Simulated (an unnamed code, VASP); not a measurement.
**Cross-check of Al2O3 (partly crystallised Al2O3) between VASP and the unnamed code**

One calculation is typed for both programs; each brings its own data sets. How far apart do they land? The cell is taken from a series of runs on this material, whose earlier steps may have relaxed, scaled, displaced or heated it; both programs get it as it stands.

Method: plane waves, with VASP 6.6.1 beside it; PBE, in the unnamed code.

## 1. The starting structure

The cell holds 155 atoms: 62 Al and 93 O. Cell: a = 11.340 Å, b = 11.340 Å, c = 11.340 Å, α = 90.0°, β = 90.0°, γ = 90.0°. As first built, before any earlier steps moved the atoms or strained the cell (in the runner's words): 155 atoms (62 Al, 93 O) placed at random at 3.6 g/cm^3, melted at 5000 K for 10 ps at fixed volume with the Morse and Coulomb pair potential with partial charges (Pedone, Malavasi, Menziani, Cormack and Segre, J. Phys. Chem. B 110, 11780 (2006)). Quenched from 5000 K to 300 K at 20 K/ps and fixed volume, held 5 ps, then minimised at fixed cell.

## 2. VASP: single point, PBE

With cell and atoms fixed, the geometry can't cause a difference; cores, projectors, grids and the points listed under the comparison can.

Lines of VASP's logs that name or quote its potential files are left out.

INCAR

```
SYSTEM = Al2O3
PREC = Accurate
ENCUT = 520
EDIFF = 1E-06
NELM = 120
ISMEAR = 0
SIGMA = 0.01
LREAL = Auto
ALGO = Normal
GGA = PE
NBANDS = 480
LORBIT = 11
LWAVE = .FALSE.
LCHARG = .FALSE.
ISIF = 2
LASPH = .TRUE.
GGA_COMPAT = .FALSE.
EFERMI = MIDGAP
```

POSCAR

```
Al2O3
1.0
   11.3402000000      0.0000000000      0.0000000000
    0.0000000000     11.3402000000      0.0000000000
    0.0000000000      0.0000000000     11.3402000000
Al O
62 93
Direct
    0.2753000000      0.7162200000      0.2512900000
    0.5908400000      0.6585700000      0.3361000000
    0.8338100000      0.1439000000      0.6039700000
    0.0108200000      0.7821400000      0.5186700000
    0.5499200000      0.5067300000      0.5643500000
    0.3974700000      0.4584700000      0.1515900000
    0.7722100000      0.2756500000      0.9091600000
    0.1022000000      0.0765700000      0.1185700000
    0.4708200000      0.1120100000      0.8708700000
    0.9552800000      0.3883600000      0.7728900000
    0.9846100000      0.6690300000      0.7933900000
    0.8085500000      0.6501100000      0.6191700000
    0.5912300000      0.5928300000      0.0134200000
    0.3326400000      0.5240000000      0.4587900000
    0.6608000000      0.5144300000      0.7720000000
    0.1822400000      0.9731600000      0.3601500000
    0.9126000000      0.0664100000      0.3313500000
    0.8131100000      0.4084200000      0.5904300000
    0.4882700000      0.7699700000      0.1442400000
    0.4733900000      0.3776500000      0.8851700000
    0.6521700000      0.0049000000      0.7462400000
    0.9305400000      0.0386100000      0.8530600000
    0.1768600000      0.1776900000      0.8015200000
    0.5644200000      0.7689400000      0.6097700000
    0.5704900000      0.2537600000      0.1086400000
    0.8406000000      0.8878700000      0.6522400000
    0.0944700000      0.0234000000      0.6218500000
    0.2029400000      0.4690600000      0.8623000000
    0.7467600000      0.2637100000      0.3661200000
    0.2964000000      0.6927200000      0.0005600000
[... 119 atom lines left out ...]
    0.5389200000      0.1311500000      0.1994900000
    0.3276400000      0.5957300000      0.1280500000
    0.1227800000      0.3842800000      0.2437800000
    0.3291400000      0.0766800000      0.1014400000
    0.9940900000      0.1500900000      0.5831000000
    0.6737300000      0.6219500000      0.8795800000
```

KPOINTS

```
Automatic mesh
0
Gamma
1 1 1
0 0 0
```

PAW data sets: Al and O (PBE family, release 64).

Started as:

```bash
> export OMP_NUM_THREADS=3
> mpirun -np 1 vasp_gam
```

Numbers of over 12 decimals in the logs are rounded to 6 here.

Log:

```text
[banner, memory and clock lines left out]
running    1 mpi-ranks, on    1 nodes
[...]
Offloading initialized ...    1 GPUs detected
[...]
LDA part: xc-table for (Slater+PW92), standard interpolation
 POSCAR, INCAR and KPOINTS ok, starting setup
[...]
entering main loop
       N       E                     dE             d eps       ncg     rms          rms(c)
DAV:   1     0.634896450550E+04    0.63490E+04   -0.44716E+05   976   0.155E+03
DAV:   2    -0.761447133336E+03   -0.71104E+04   -0.68807E+04  1168   0.372E+02
DAV:   3    -0.127655441509E+04   -0.51511E+03   -0.51174E+03  1144   0.104E+02
DAV:   4    -0.128483946228E+04   -0.82850E+01   -0.82548E+01  1152   0.146E+01
[...]
DAV:  16    -0.113889581440E+04    0.76150E-05   -0.35313E-05  1152   0.138E-02    0.926E-03
DAV:  17    -0.113889581419E+04    0.21252E-06   -0.11620E-05  1152   0.827E-03    0.682E-03
DAV:  18    -0.113889581382E+04    0.36347E-06   -0.48895E-06   960   0.420E-03
   1 F= -.11388958E+04 E0= -.11388958E+04  d E =0.000000E+00
```

OUTCAR, selected parts (step 2):

```text
  FREE ENERGIE OF THE ION-ELECTRON SYSTEM (eV)
  ---------------------------------------------------
  free  energy   TOTEN  =     -1138.8958138245 eV

  energy  without entropy=    -1138.8958138245  energy(sigma->0) =    -1138.89581382
```

The run ends at a pressure of 5.49 GPa, with forces up to 1.6 eV/Å.

## 3. The unnamed code: single point, PBE

The unnamed code runs on its PAW soft_1 files.

The same cell, functional and mesh now go to the unnamed code, which takes its cutoff from its data sets.

input.yaml

```yaml
crystal:
  lattice:
    - [11.3402, 0.0, 0.0]
    - [0.0, 11.3402, 0.0]
    - [0.0, 0.0, 11.3402]
  atoms:
    - { symbol: Al, position: [0.2753, 0.71622, 0.25129] }
    - { symbol: Al, position: [0.59084, 0.65857, 0.3361] }
    - { symbol: Al, position: [0.83381, 0.1439, 0.60397] }
    - { symbol: Al, position: [0.01082, 0.78214, 0.51867] }
    - { symbol: Al, position: [0.54992, 0.50673, 0.56435] }
    - { symbol: Al, position: [0.39747, 0.45847, 0.15159] }
    - { symbol: Al, position: [0.77221, 0.27565, 0.90916] }
    - { symbol: Al, position: [0.1022, 0.07657, 0.11857] }
    - { symbol: Al, position: [0.47082, 0.11201, 0.87087] }
    - { symbol: Al, position: [0.95528, 0.38836, 0.77289] }
    - { symbol: Al, position: [0.98461, 0.66903, 0.79339] }
    - { symbol: Al, position: [0.80855, 0.65011, 0.61917] }
    - { symbol: Al, position: [0.59123, 0.59283, 0.01342] }
    - { symbol: Al, position: [0.33264, 0.524, 0.45879] }
    - { symbol: Al, position: [0.6608, 0.51443, 0.772] }
    - { symbol: Al, position: [0.18224, 0.97316, 0.36015] }
    - { symbol: Al, position: [0.9126, 0.06641, 0.33135] }
    - { symbol: Al, position: [0.81311, 0.40842, 0.59043] }
    - { symbol: Al, position: [0.48827, 0.76997, 0.14424] }
    - { symbol: Al, position: [0.47339, 0.37765, 0.88517] }
    - { symbol: Al, position: [0.65217, 0.0049, 0.74624] }
    - { symbol: Al, position: [0.93054, 0.03861, 0.85306] }
    - { symbol: Al, position: [0.17686, 0.17769, 0.80152] }
    - { symbol: Al, position: [0.56442, 0.76894, 0.60977] }
    - { symbol: Al, position: [0.57049, 0.25376, 0.10864] }
    - { symbol: Al, position: [0.8406, 0.88787, 0.65224] }
    - { symbol: Al, position: [0.09447, 0.0234, 0.62185] }
    - { symbol: Al, position: [0.20294, 0.46906, 0.8623] }
    - { symbol: Al, position: [0.74676, 0.26371, 0.36612] }
    - { symbol: Al, position: [0.2964, 0.69272, 0.00056] }
[... 119 atom lines left out ...]
    - { symbol: O, position: [0.53892, 0.13115, 0.19949] }
    - { symbol: O, position: [0.32764, 0.59573, 0.12805] }
    - { symbol: O, position: [0.12278, 0.38428, 0.24378] }
    - { symbol: O, position: [0.32914, 0.07668, 0.10144] }
    - { symbol: O, position: [0.99409, 0.15009, 0.5831] }
    - { symbol: O, position: [0.67373, 0.62195, 0.87958] }
kpoints:
  mp_grid: { grid: [1, 1, 1] }
hamiltonian:
  xc: pbe
  pseudopotentials: { kind: paw, paw: { folder: soft_1 } }
scf:
  occupations: { method: fixed }
output:
  forces: true
```

Started as:

```bash
> dft run input.yaml --threads 4 --pin off --max-ram 8192MiB --backend cpu --events-out ev --progress --plain --runs-dir out
```

Log:

```text
Engine: dft, x86_64-unknown-linux-gnu
Pseudopotentials: kind: paw
Pseudopotential: Al, paw, valence charge 3, recommended cutoff 420 eV (normal), soft_1/Al.paw
Pseudopotential: O, paw, valence charge 6, recommended cutoff 420 eV (normal), soft_1/O.paw
Functional definition: PBE
  parameter kappa = 0.804
  parameter beta = 0.066725
  exchange = pbe_x(kappa = kappa, mu = beta*pi^2/3)
  correlation = pbe_c(beta = beta)
Crystal: 155 atoms, lattice volume = 1458.351 Å³
Basis set: ecut = 420 eV, 28425 PW (Γ), exchange–correlation on 160×160×160 points (8 copies of the dense FFT grid, shifted against one another)
Bands: 527, of which v1, the nominal top of the filled ones, is band 372 counted from 1 (371 counted from 0)
Symmetry: 1 space group operations
Space group: P1 (ITA 1), of the structure as read, at distance tolerance 1.1e-4 Å
k-points: 1
Non-local potential: Al, projectors of the file, l = 0: 2, l = 1: 2, l = 2: 1
Non-local potential: O, projectors of the file, l = 0: 2, l = 1: 2, l = 2: 1
PAW form: soft (Blöchl's): semilocal exchange-correlation on the pseudo side does not see the compensation charge
PAW one-centre angular grid: Al, 110 points (default); XC on 64 Gauss nodes
PAW one-centre angular grid: O, 110 points (default); XC on 64 Gauss nodes
Initial density: superposition of atomic densities (chi_scale 0.1, normalization cell, long waves kept (reshape's long-wave potential 0.05 eV rms))
Initial wavefunctions: pseudopotential atomic-orbital guess
Functional: x = pbe(κ = 0.804, μ = 0.219515), c = pbe(β = 0.066725)
SCF iter   1: F=—  HF=-86378.916547 eV  |F-HF|=—  |Δ(HF+E_count)|=         —  Δρ=1.34e-1  dr2=2.55e2  ethr=3.10e-3  ⟨swp⟩=5.0  Hψ=1574  notcnv=0  defer=148
preconditioner: auto → Resta (q_TF=auto, 2.439 Å⁻¹)  ε∞=3.3  [insulator: Δε(μ)=5.639 eV  Ē_g=17.583 eV  n_scr=364 (ndim 8)  ℏωp=26.5 eV  f_vac=0.000  ε∞_Penn≈3.3]
SCF iter   2: F=—  HF=-86311.283974 eV  |F-HF|=—  |Δ(HF+E_count)|=    6.76e1  Δρ=4.50e-2  dr2=1.52e1  ethr=3.10e-3  ⟨swp⟩=4.0  Hψ=1191  notcnv=0  defer=150
SCF iter   3: F=—  HF=-86309.239051 eV  |F-HF|=—  |Δ(HF+E_count)|=    2.04e0  Δρ=2.27e-2  dr2=4.67e0  ethr=2.04e-3  ⟨swp⟩=2.0  Hψ=382  notcnv=0  defer=113
automatic band count: iteration 3 solves 488 bands in place of 527: the levels show a gap, and the empty bands left out lie too high to hold charge; the band table lists the bands solved (type scf.n_extra_bands for more)
SCF iter   4: F=—  HF=-86309.113636 eV  |F-HF|=—  |Δ(HF+E_count)|=   1.25e-1  Δρ=2.99e-3  dr2=8.80e-2  ethr=6.27e-4  ⟨swp⟩=4.0  Hψ=755  notcnv=0  defer=114
SCF iter   5: F=—  HF=-86309.127380 eV  |F-HF|=—  |Δ(HF+E_count)|=   1.37e-2  Δρ=1.33e-3  dr2=1.78e-2  ethr=1.18e-5  ⟨swp⟩=3.0  Hψ=801  notcnv=0  defer=114
SCF iter   6: F=—  HF=-86309.135217 eV  |F-HF|=—  |Δ(HF+E_count)|=   7.84e-3  Δρ=4.18e-4  dr2=1.92e-3  ethr=2.40e-6  ⟨swp⟩=2.0  Hψ=681  notcnv=0  defer=114
SCF iter   7: F=—  HF=-86309.136960 eV  |F-HF|=—  |Δ(HF+E_count)|=   1.74e-3  Δρ=2.22e-4  dr2=5.43e-4  ethr=2.59e-7  ⟨swp⟩=2.0  Hψ=753  notcnv=0  defer=114
SCF iter   8: F=—  HF=-86309.136996 eV  |F-HF|=—  |Δ(HF+E_count)|=   3.60e-5  Δρ=3.15e-5  dr2=1.48e-5  ethr=7.30e-8  ⟨swp⟩=2.0  Hψ=677  notcnv=0  defer=111
SCF iter   9: F=—  HF=-86309.135272 eV  |F-HF|=—  |Δ(HF+E_count)|=   1.72e-3  Δρ=2.24e-5  dr2=5.28e-6  ethr=1.99e-9  ⟨swp⟩=2.0  Hψ=751  notcnv=0  defer=109
SCF iter  10: F=—  HF=-86309.135272 eV  |F-HF|=—  |Δ(HF+E_count)|=   4.65e-7  Δρ=6.63e-6  dr2=5.16e-7  ethr=7.10e-10  ⟨swp⟩=2.0  Hψ=738  notcnv=0  defer=109
SCF iter  11: F=-86309.135272 eV  HF=-86309.135272 eV  |F-HF|=3.23e-8  |Δ(HF+E_count)|=   2.09e-7  Δρ=1.93e-6  dr2=5.65e-8  ethr=1.34e-11  ⟨swp⟩=4.0  Hψ=1512  notcnv=0
SCF 1 converged in 11 iterations: F = -86309.135272 eV  dr2 = 5.65e-8
  greatest PAW one-centre occupation: 0.865 electrons in one spin orbital (limit 2), on the O atom at site 78 (counted from 0), in its partial waves of l = 0
SCF converged after 11 iterations
Free energy (F): -86309.135272 eV
Harris-Foulkes:  -86309.135272 eV  (|F-HF|=3.23e-8)
Internal energy: -86309.135272 eV  (E = F + TS)
E sigma→0 (E₀):  -86309.135272 eV
Fermi energy:    7.258827 eV
--- Per-component energies (eV) ---
  E_band       = 143.856993
  E_kinetic    = 17604.724843
  E_local      = -33454.188329  (includes V_loc(G=0)·N_el)
  E_nonlocal   = 5464.926762
  E_hartree    = 12681.854950
  E_xc         = -9144.892573
  E_vxc        = -10506.199432  (∫ρ·V_xc dr)
  E_paw        = -44303.978835  (= ΣΔE_a)
  E_vpaw       = -4329.172745  (= ΣTr[D̂ρ^β])
  E_aug_tail   = 0.073483  (compensation charges beyond the density's cutoff)
  E_ewald      = -35157.655573
  E_smearing   = -0.000000  (= −TS)
  E_closure    = 0.000000  (closes the sum)
  Σ components = -86309.135272   (vs F -86309.135272, Δ=0.00e0)
--- Forces (eV/Å), atoms counted from 1 ---
  atom   1  Al     0.22220393    -0.40394568    -0.41901237
  atom   2  Al    -0.19429298    -0.09340689    -0.06957888
  atom   3  Al    -0.25237630     0.06650695    -0.29294529
  atom   4  Al    -0.11393751     0.09722454     0.21317359
  atom   5  Al    -0.35449234     0.01676757     0.35381203
  atom   6  Al     0.30582172    -0.44346984    -0.02852289
  atom   7  Al    -0.11417774    -0.17295436    -0.81244993
  atom   8  Al     0.17716287     0.04233788    -0.04718282
  atom   9  Al     0.37045978     0.09330342    -0.70566059
  atom  10  Al    -0.24415871     0.19572016    -0.48962616
  atom  11  Al    -0.41481232    -0.17723148    -0.82694115
  atom  12  Al     0.40490165    -0.25653366     0.48415147
  atom  13  Al     0.10520298     0.34273616    -0.04282691
  atom  14  Al     0.60897667    -0.28633998     0.34491411
  atom  15  Al    -0.19112776    -0.57083929    -1.00317782
  atom  16  Al    -0.21966989     0.00186735    -0.34281716
  atom  17  Al    -0.78086527     0.11678111     0.12454246
  atom  18  Al    -0.14818342     0.49978901     1.07093353
  atom  19  Al     0.54620557     0.17284817    -0.61850359
  atom  20  Al     0.02665542    -0.24912376    -0.85938968
  atom  21  Al    -0.48835808     0.10513930    -0.07080258
  atom  22  Al     0.01699072    -0.21523789     0.05754849
  atom  23  Al     0.33324878     0.61202773     0.08574172
  atom  24  Al    -0.21335152     0.03972723    -0.10966893
[...]
atom 148  O      0.83930825    -0.52365616     0.31886666
  atom 149  O      0.23033680    -0.35197894    -0.16146716
  atom 150  O      0.40638458    -0.16077161     0.16527151
  atom 151  O     -0.42318838     0.92261742     0.42840826
  atom 152  O     -0.97871376     0.76718466    -0.43925105
  atom 153  O     -0.27165532     0.64981308    -0.84764101
  atom 154  O      0.12029590    -0.48872976     0.39649415
  atom 155  O      0.11552201     0.66868088     0.58787646
  max |Σ_I F_I| component: 4.97e-5 eV/Å
```

Elapsed: 13 s, on 4 threads of Intel Xeon Platinum 8488C (Sapphire Rapids), shared host; peak memory 2.1 GiB.

## 4. Differences

Known differences besides the potentials themselves: fixed occupations in the unnamed code, narrow Gaussian smearing in VASP; the cutoff is 420 eV in the unnamed code and 520 eV in VASP (PREC = Accurate, projectors in real space). Total energies have different zeros and are not compared.

Compared:

| quantity | unnamed code | VASP | difference |
| --- | --- | --- | --- |
| gap on the k mesh (eV) | 4.098 | 4.084 | +0.014 |

Forces on 9 of the 155 atoms, those with the largest forces and the largest differences (eV/Å; atoms numbered as in POSCAR):

| atom | unnamed code x, y, z | VASP x, y, z |
| --- | --- | --- |
| O79 | -0.549, -1.221, 0.508 | -0.548, -1.227, 0.531 |
| O88 | 0.660, 0.972, 0.733 | 0.663, 0.990, 0.731 |
| O90 | 0.283, -0.658, -1.129 | 0.294, -0.655, -1.140 |
| O95 | -0.716, 1.031, 0.334 | -0.711, 1.036, 0.335 |
| O107 | -0.001, 0.656, 0.145 | 0.007, 0.681, 0.157 |
| O110 | 0.967, -0.060, -0.363 | 0.991, -0.071, -0.358 |
| O126 | 1.092, -1.021, 0.076 | 1.088, -1.026, 0.075 |
| O127 | -1.248, 0.909, -0.111 | -1.256, 0.915, -0.119 |
| O152 | -0.979, 0.767, -0.439 | -0.983, 0.776, -0.448 |

The forces differ by 8.0 meV/Å r.m.s., which is 1.8 % of the r.m.s. force of 0.440 eV/Å (both taken over all components). A gap on the mesh is an upper bound, since the band edges may lie between its points.

## 5. Results

```
r.m.s. force difference (single point, PBE) : 1.8 % of the r.m.s. force
```

**Reading.** The r.m.s. force difference is 1.8 % of the r.m.s. force (single point, PBE), within the 3 % picked in this series as the mark of a large difference. How closely two codes agree says nothing of how well the functional describes the real material.

[Lines on the potential files, build, host, timing and source positions are cut from VASP's logs without a mark.]

[Logs are printed without paths, hosts, clocks, repeated set-up lines and the standing remarks that a program may print on its own settings, such as how far it seeks lower states.]

[Hosts, paths, dates, database ids (printed as entryN), source tags and the programs' standing remarks are cut or masked in the printed files.]

[VASP runs that did not converge can be left out without a line of their own.]
